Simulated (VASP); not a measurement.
# Na2Au (I4/mcm) in VASP: single point with r2SCAN

Aim: the single point of Na2Au with r2SCAN.

Program: VASP 6.6.1. These are calculated values, not measurements. Logs are shortened: lines on timing, memory, paths and dates and some standing lists are left out, and cuts for length are marked.

## 1. The cell of the first run

It takes space group I4/mcm (No. 140, tetragonal). Conventional cell: a = 7.552 Å, b = 7.552 Å, c = 5.756 Å, α = 90.00°, β = 90.00°, γ = 90.00°. Na (site symmetry m2m) has 4 Au at 3.13 Å and 11 Na at 3.25 to 3.95 Å within 4.1 Å. Within 3.8 Å of Au (site symmetry 422) lie 2 Au at 2.88 Å and 8 Na at 3.13 Å.

## 2. Single point, r2SCAN (27.36 Å³/atom)

POSCAR reads:

```
Na2Au
1.0
   -3.7761337343      3.7761337343      2.8779570021
    3.7761337343     -3.7761337343      2.8779570021
    3.7761337343      3.7761337343     -2.8779570021
Na Au
4 2
Direct
    0.6789029432      0.1789029432      0.8578058865
    0.1789029432      0.3210970568      0.5000000000
    0.3210970568      0.8210970568      0.1421941135
    0.8210970568      0.6789029432      0.5000000000
    0.2500000000      0.2500000000      0.0000000000
    0.7500000000      0.7500000000      0.0000000000
```

INCAR.step1 reads:

```
SYSTEM = Na2Au
  PREC = Accurate
  ENCUT = 520
  ISMEAR = 0
  SIGMA = 0.1
  LREAL = .False.
  LASPH = .True.
  NELM = 80
  NBANDS = 34
  GGA = PE
  ALGO = Normal
  EDIFF = 1E-4
  LWAVE = .True.
  LCHARG = .False.
```

INCAR.step2 reads:

```
SYSTEM = Na2Au
  PREC = Accurate
  ENCUT = 520
  EDIFF = 1E-7
  ISMEAR = 0
  SIGMA = 0.1
  LREAL = .False.
  LASPH = .True.
  NELM = 80
  ALGO = Normal
  ISIF = 2
  LWAVE = .False.
  LCHARG = .False.
  METAGGA = R2SCAN
  LMIXTAU = .True.
  NBANDS = 34
  ISTART = 1
```

KPOINTS reads:

```
regular mesh
0
Gamma
  8 8 8
  0 0 0
```

Potentials or basis: VASP PAW PBE potentials, release 64 (Na_pv, Au).

The run is started by

```console
$ cat potpaw_PBE.64/Na_pv/POTCAR potpaw_PBE.64/Au/POTCAR > POTCAR
$ cp INCAR.step1 INCAR
$ mpirun -np 1 vasp_std > vasp.out
$ cp INCAR.step2 INCAR
$ mpirun -np 1 vasp_std > vasp.out
```

OUTCAR:

```text
SYSTEM = Na2Au
   PREC = Accurate
   ENCUT = 520
   EDIFF = 1E-7
   ISMEAR = 0
   LREAL = .False.
   LASPH = .True.
   NELM = 80
   ISIF = 2
   METAGGA = R2SCAN
   ISTART = 1

 ion  position               nearest neighbor table
   1  0.679  0.179  0.858-   5 3.13   6 3.13   5 3.13   6 3.13
   2  0.179  0.321  0.500-   6 3.13   5 3.13   5 3.13   6 3.13
   3  0.321  0.821  0.142-   5 3.13   6 3.13   5 3.13   6 3.13
   4  0.821  0.679  0.500-   5 3.13   6 3.13   6 3.13   5 3.13
   5  0.250  0.250  0.000-   6 2.88   6 2.88   1 3.13   3 3.13   2 3.13   2 3.13   4 3.13   4 3.13
                             1 3.13   3 3.13
   6  0.750  0.750  0.000-   5 2.88   5 2.88   1 3.13   3 3.13   2 3.13   4 3.13   2 3.13   4 3.13
                             3 3.13   1 3.13

  LATTYP: Found a body centered tetragonal cell.
 ALAT       =     7.5522674686
 C/A-ratio  =     0.7621438234

  Lattice vectors:

 A1 = (  -3.7761337343,   3.7761337343,   2.8779570021)
 A2 = (   3.7761337343,  -3.7761337343,   2.8779570021)
 A3 = (   3.7761337343,   3.7761337343,  -2.8779570021)

Analysis of symmetry for initial positions (statically):
=====================================================================
 Subroutine PRICEL returns:
 Original cell was already a primitive cell.

 Routine SETGRP: Setting up the symmetry group for a
 body centered tetragonal supercell.

 Subroutine GETGRP returns: Found 16 space group operations
 (whereof  8 operations were pure point group operations)
 out of a pool of 16 trial point group operations.

The static configuration has the point symmetry C_4h.
 The point group associated with its full space group is D_4h.

Analysis of symmetry for dynamics (positions and initial velocities):
=====================================================================
 Subroutine PRICEL returns:
 Original cell was already a primitive cell.

 Routine SETGRP: Setting up the symmetry group for a
 body centered tetragonal supercell.

 Subroutine GETGRP returns: Found 16 space group operations
 (whereof  8 operations were pure point group operations)
 out of a pool of 16 trial point group operations.

The dynamic configuration has the point symmetry C_4h.
 The point group associated with its full space group is D_4h.

 Subroutine INISYM returns: Found 16 space group operations
 (whereof  8 operations are pure point group operations),
 and found     1 'primitive' translations

----------------------------------------------------------------------------------------

                                     Primitive cell

  volume of cell :     164.1493

  direct lattice vectors                    reciprocal lattice vectors
    -3.776133734  3.776133734  2.877957002     0.000000000  0.132410565  0.173734354
     3.776133734 -3.776133734  2.877957002     0.132410565  0.000000000  0.173734354
     3.776133734  3.776133734 -2.877957002     0.132410565  0.132410565  0.000000000

  length of vectors
     6.066383475  6.066383475  6.066383475     0.218440343  0.218440343  0.187256816

  position of ions in fractional coordinates (direct lattice)
     0.678902943  0.178902943  0.857805887
     0.178902943  0.321097057  0.500000000
     0.321097057  0.821097057  0.142194113
     0.821097057  0.678902943  0.500000000
     0.250000000  0.250000000  0.000000000
     0.750000000  0.750000000  0.000000000

  ion indices of the primitive-cell ions
   primitive index   ion index
                 1           1
                 2           2
                 3           3
                 4           4
                 5           5
                 6           6

----------------------------------------------------------------------------------------

 KPOINTS: regular mesh

Automatic generation of k-mesh.
 Grid dimensions read from file:
 generate k-points for:    8    8    8

 Generating k-lattice:

  Cartesian coordinates                     Fractional coordinates (reciprocal lattice)
     0.000000000  0.016551321  0.021716794     0.125000000  0.000000000  0.000000000
     0.016551321  0.000000000  0.021716794     0.000000000  0.125000000  0.000000000
     0.016551321  0.016551321  0.000000000     0.000000000  0.000000000  0.125000000

  Length of vectors
     0.027305043  0.027305043  0.023407102

  Shift w.r.t. Gamma in fractional coordinates (k-lattice)
     0.000000000  0.000000000  0.000000000

 Subroutine IBZKPT returns following result:
 ===========================================

 Found     59 irreducible k-points:

 Following reciprocal coordinates:
            Coordinates               Weight
  0.000000  0.000000  0.000000      1.000000
  0.125000  0.000000  0.000000      8.000000
  0.250000  0.000000  0.000000      8.000000
  0.375000  0.000000  0.000000      8.000000
  0.500000  0.000000  0.000000      4.000000
  0.125000  0.125000  0.000000      8.000000
[... 16 lines left out ...]
  0.250000  0.125000  0.125000     16.000000
  0.375000  0.125000  0.125000      8.000000
 [... further k-points ...]
   k-points           NKPTS =     59   k-points in BZ     NKDIM =     59   number of bands    NBANDS=     34
   number of dos      NEDOS =    301   number of ions     NIONS =      6
   total plane-waves  NPLWV = 110592
   dimension x,y,z NGX =    48 NGY =   48 NGZ =   48
   dimension x,y,z NGXF=    96 NGYF=   96 NGZF=   96
   ions per type =               4   2
   NGX,Y,Z   is equivalent  to a cutoff of  13.15, 13.15, 13.15 a.u.
   NGXF,Y,Z  is equivalent  to a cutoff of  26.31, 26.31, 26.31 a.u.
 SYSTEM =  Na2Au
   PREC   = accura    normal or accurate (medium, high low for compatibility)
   ISTART =      1    job   : 0-new  1-cont  2-samecut
   ICHARG =      0    charge: 1-file 2-atom 10-const
   ISPIN  =      1    spin polarized calculation?
   LNONCOLLINEAR =      F non collinear calculations
   LSORBIT =      F    spin-orbit coupling
   LASPH  =      T    aspherical Exc in radial PAW
   ENCUT  =  520.0 eV  38.22 Ry    6.18 a.u.  11.28 11.28 11.28*2*pi/ulx,y,z
   NELM   =     80;   NELMIN=  2; NELMDL=  0     # of ELM steps
   EDIFF  = 0.1E-06   stopping-criterion for ELM
   LREAL  =      F    real-space projection
   EDIFFG = 0.1E-05   stopping-criterion for IOM
   NSW    =      0    number of steps for IOM
   IBRION =     -1    ionic relax: 0-MD 1-quasi-New 2-CG
   NFREE  =      0    steps in history (QN), initial steepest desc. (CG)
   ISIF   =      2    stress and relaxation
   ISYM   =      2    0-nonsym 1-usesym 2-fastsym
   POTIM  = 0.5000    time-step for ionic-motion
   TEBEG  =    0.0;   TEEND  =   0.0 temperature during run
   PSTRESS=    0.0 pullay stress
   NELECT =      50.0000    total number of electrons
   NUPDOWN=      -1.0000    fix difference up-down
   EMIN   =  10.00;   EMAX   =-10.00  energy-range for DOS
   EFERMI =   0.00;   METHOD = LEGACY
   ISMEAR =     0;   SIGMA  =   0.10  broadening in eV -4-tet -1-fermi 0-gaus
   EFERMI_NEDOS =   21; number of points for ismear=-14 and -15
   IALGO  =     38    algorithm
   IMIX   =      4    mixing-type and parameters
     AMIX     =   0.40;   BMIX     =  1.00
     AMIX_MAG =   1.60;   BMIX_MAG =  1.00
  volume/ion in A,a.u.               =      27.36       184.62
  Fermi-wavevector in a.u.,A,eV,Ry     =   1.101502  2.081536 16.508029  1.213306
  Thomas-Fermi vector in A             =   2.237930
   LORBIT       =      0    0 simple, 1 ext, 2 COOP (PROOUT), +10 PAW based schemes
   METAGGA = R2SCAN    functional components
   LHFCALC =     F    Hartree Fock is set to
   AEXX    =    0.0000 exact exchange contribution
   IVDW    =     0    specifies the selected vdW correction
   LEPSILON=     F    determine dielectric tensor
   LRPA    =     F    only Hartree local field effects (RPA)
 non-spin polarized calculation
 Gauss-broadening in eV      SIGMA  =   0.10
  energy-cutoff  :      520.00
  volume of cell :      164.15
 maximum number of plane-waves:      4444
 NGX is ok and might be reduce to    48
   NGX = 23   NGY = 23   NGZ = 23

 number of electron      50.0000001 magnetization

 Free energy of the ion-electron system (eV)
  ---------------------------------------------------
  ext. energy  EPLUGINS =         0.00000000
  ---------------------------------------------------
  free energy    TOTEN  =      -117.08478037 eV

  energy without entropy =     -117.07569896  energy(sigma->0) =     -117.08023966

 E-fermi :   2.2581     XC(G=0):  -8.5650

 val. band max:        2.2206576187   @ k =   0.3750   0.2500   0.1250
 cond. band min:       2.2717607094   @ k =  -0.2500  -0.2500   0.1250
 fundamental gap:      0.0511030907
 Fermi energy:         2.2580633100

 k-point     1 :       0.0000    0.0000    0.0000
  band No.  band energies     occupation
      1     -23.4951      2.00000
      2     -23.4950      2.00000
      3     -23.4786      2.00000
      4     -23.4739      2.00000
      5     -23.4608      2.00000
      6     -23.4606      2.00000
[... 26 lines left out ...]
     33       7.6396      0.00000
     34       7.6512      0.00000

 k-point     2 :       0.1250    0.0000    0.0000
  band No.  band energies     occupation
      1     -23.4945      2.00000
      2     -23.4941      2.00000
      3     -23.4800      2.00000
      4     -23.4740      2.00000
      5     -23.4602      2.00000
      6     -23.4598      2.00000
[... 26 lines left out ...]
     33       7.6684      0.00000
     34       7.8709      0.00000

 k-point     3 :       0.2500    0.0000    0.0000
  band No.  band energies     occupation
      1     -23.4924      2.00000
      2     -23.4922      2.00000
      3     -23.4832      2.00000
      4     -23.4742      2.00000
      5     -23.4590      2.00000
      6     -23.4577      2.00000
[... 26 lines left out ...]
     33       7.3420      0.00000
     34       8.7014      0.00000
[... 704 lines left out ...]
 k-point    23 :       0.2500    0.1250    0.1250
  band No.  band energies     occupation
      1     -23.4906      2.00000
      2     -23.4882      2.00000
      3     -23.4853      2.00000
      4     -23.4766      2.00000
      5     -23.4587      2.00000
      6     -23.4546      2.00000
[... 26 lines left out ...]
     33       8.4711      0.00000
     34       8.7570      0.00000

 k-point    24 :       0.3750    0.1250    0.1250
  band No.  band energies     occupation
      1     -23.4881      2.00000
      2     -23.4881      2.00000
      3     -23.4825      2.00000
      4     -23.4824      2.00000
      5     -23.4549      2.00000
      6     -23.4548      2.00000
[... 26 lines left out ...]
     33       9.0652      0.00000
     34       9.0652      0.00000

 [... further k-points ...]
[... 5 lines left out ...]
  --------------------------------------------------------------------------------------
  -------------------------------------------------------------------------------------
  Total       -2.1242988     -2.1242988     -2.0331476      0.0000000      0.0000000      0.0000000
  in kB      -20.7341940    -20.7341940    -19.8445139      0.0000000      0.0000000      0.0000000
  external PRESSURE =     -20.4376340 kB  Pullay stress =       0.0000000 kB

 VOLUME and BASIS-vectors are now :
 -----------------------------------------------------------------------------
  energy-cutoff  :      520.00
  volume of cell :      164.15
      direct lattice vectors                 reciprocal lattice vectors
    -3.776133734  3.776133734  2.877957002     0.000000000  0.132410565  0.173734354
     3.776133734 -3.776133734  2.877957002     0.132410565  0.000000000  0.173734354
     3.776133734  3.776133734 -2.877957002     0.132410565  0.132410565  0.000000000

 POSITION                                       TOTAL-FORCE (eV/Angst)
 -----------------------------------------------------------------------------------
      1.35112      5.12726     -0.00000        -0.002791     -0.002791      0.000000
      2.42501      1.35112      0.00000         0.002791     -0.002791     -0.000000
      2.42501     -1.35112      2.87796         0.002791      0.002791     -0.000000
      1.35112      2.42501      2.87796        -0.002791      0.002791      0.000000
      0.00000      0.00000      1.43898        -0.000000     -0.000000      0.000000
      0.00000      0.00000      4.31694        -0.000000     -0.000000      0.000000
 -----------------------------------------------------------------------------------
    total drift:                               -0.000000      0.000000      0.000000

  FREE ENERGIE OF THE ION-ELECTRON SYSTEM (eV)
  ---------------------------------------------------
  free  energy   TOTEN  =      -117.0847803690 eV

  energy  without entropy=     -117.0756989610  energy(sigma->0) =     -117.08023966
```

It took 15 min on 1 thread of Intel Xeon Platinum 8488C (Sapphire Rapids), shared host; peak memory 0.53 GiB.

Results:

```
Free energy            : -117.0848 eV
Pressure               : -2.0 GPa
Largest force          : 0.004 eV/Å
Band gap on the k mesh : zero (bands 25 and 26 overlap by 1.89 eV)
```

Forces on the atoms (eV/Å):
```
Na  -0.003 -0.003  0.000
Na   0.003 -0.003  0.000
Na   0.003  0.003  0.000
Na  -0.003  0.003  0.000
Au   0.000  0.000  0.000
Au   0.000  0.000  0.000
```

Stress tensor (GPa, compression positive):
```
-2.07  0.00  0.00
 0.00 -2.07  0.00
 0.00  0.00 -1.98
```

Caveat: the PAW data sets were made with another functional, which shifts forces and pressure a little; spin-orbit coupling is left out, which moves the levels of the heavy elements.

The gap in the log of VASP goes by the Fermi energy; the results here count the filled bands.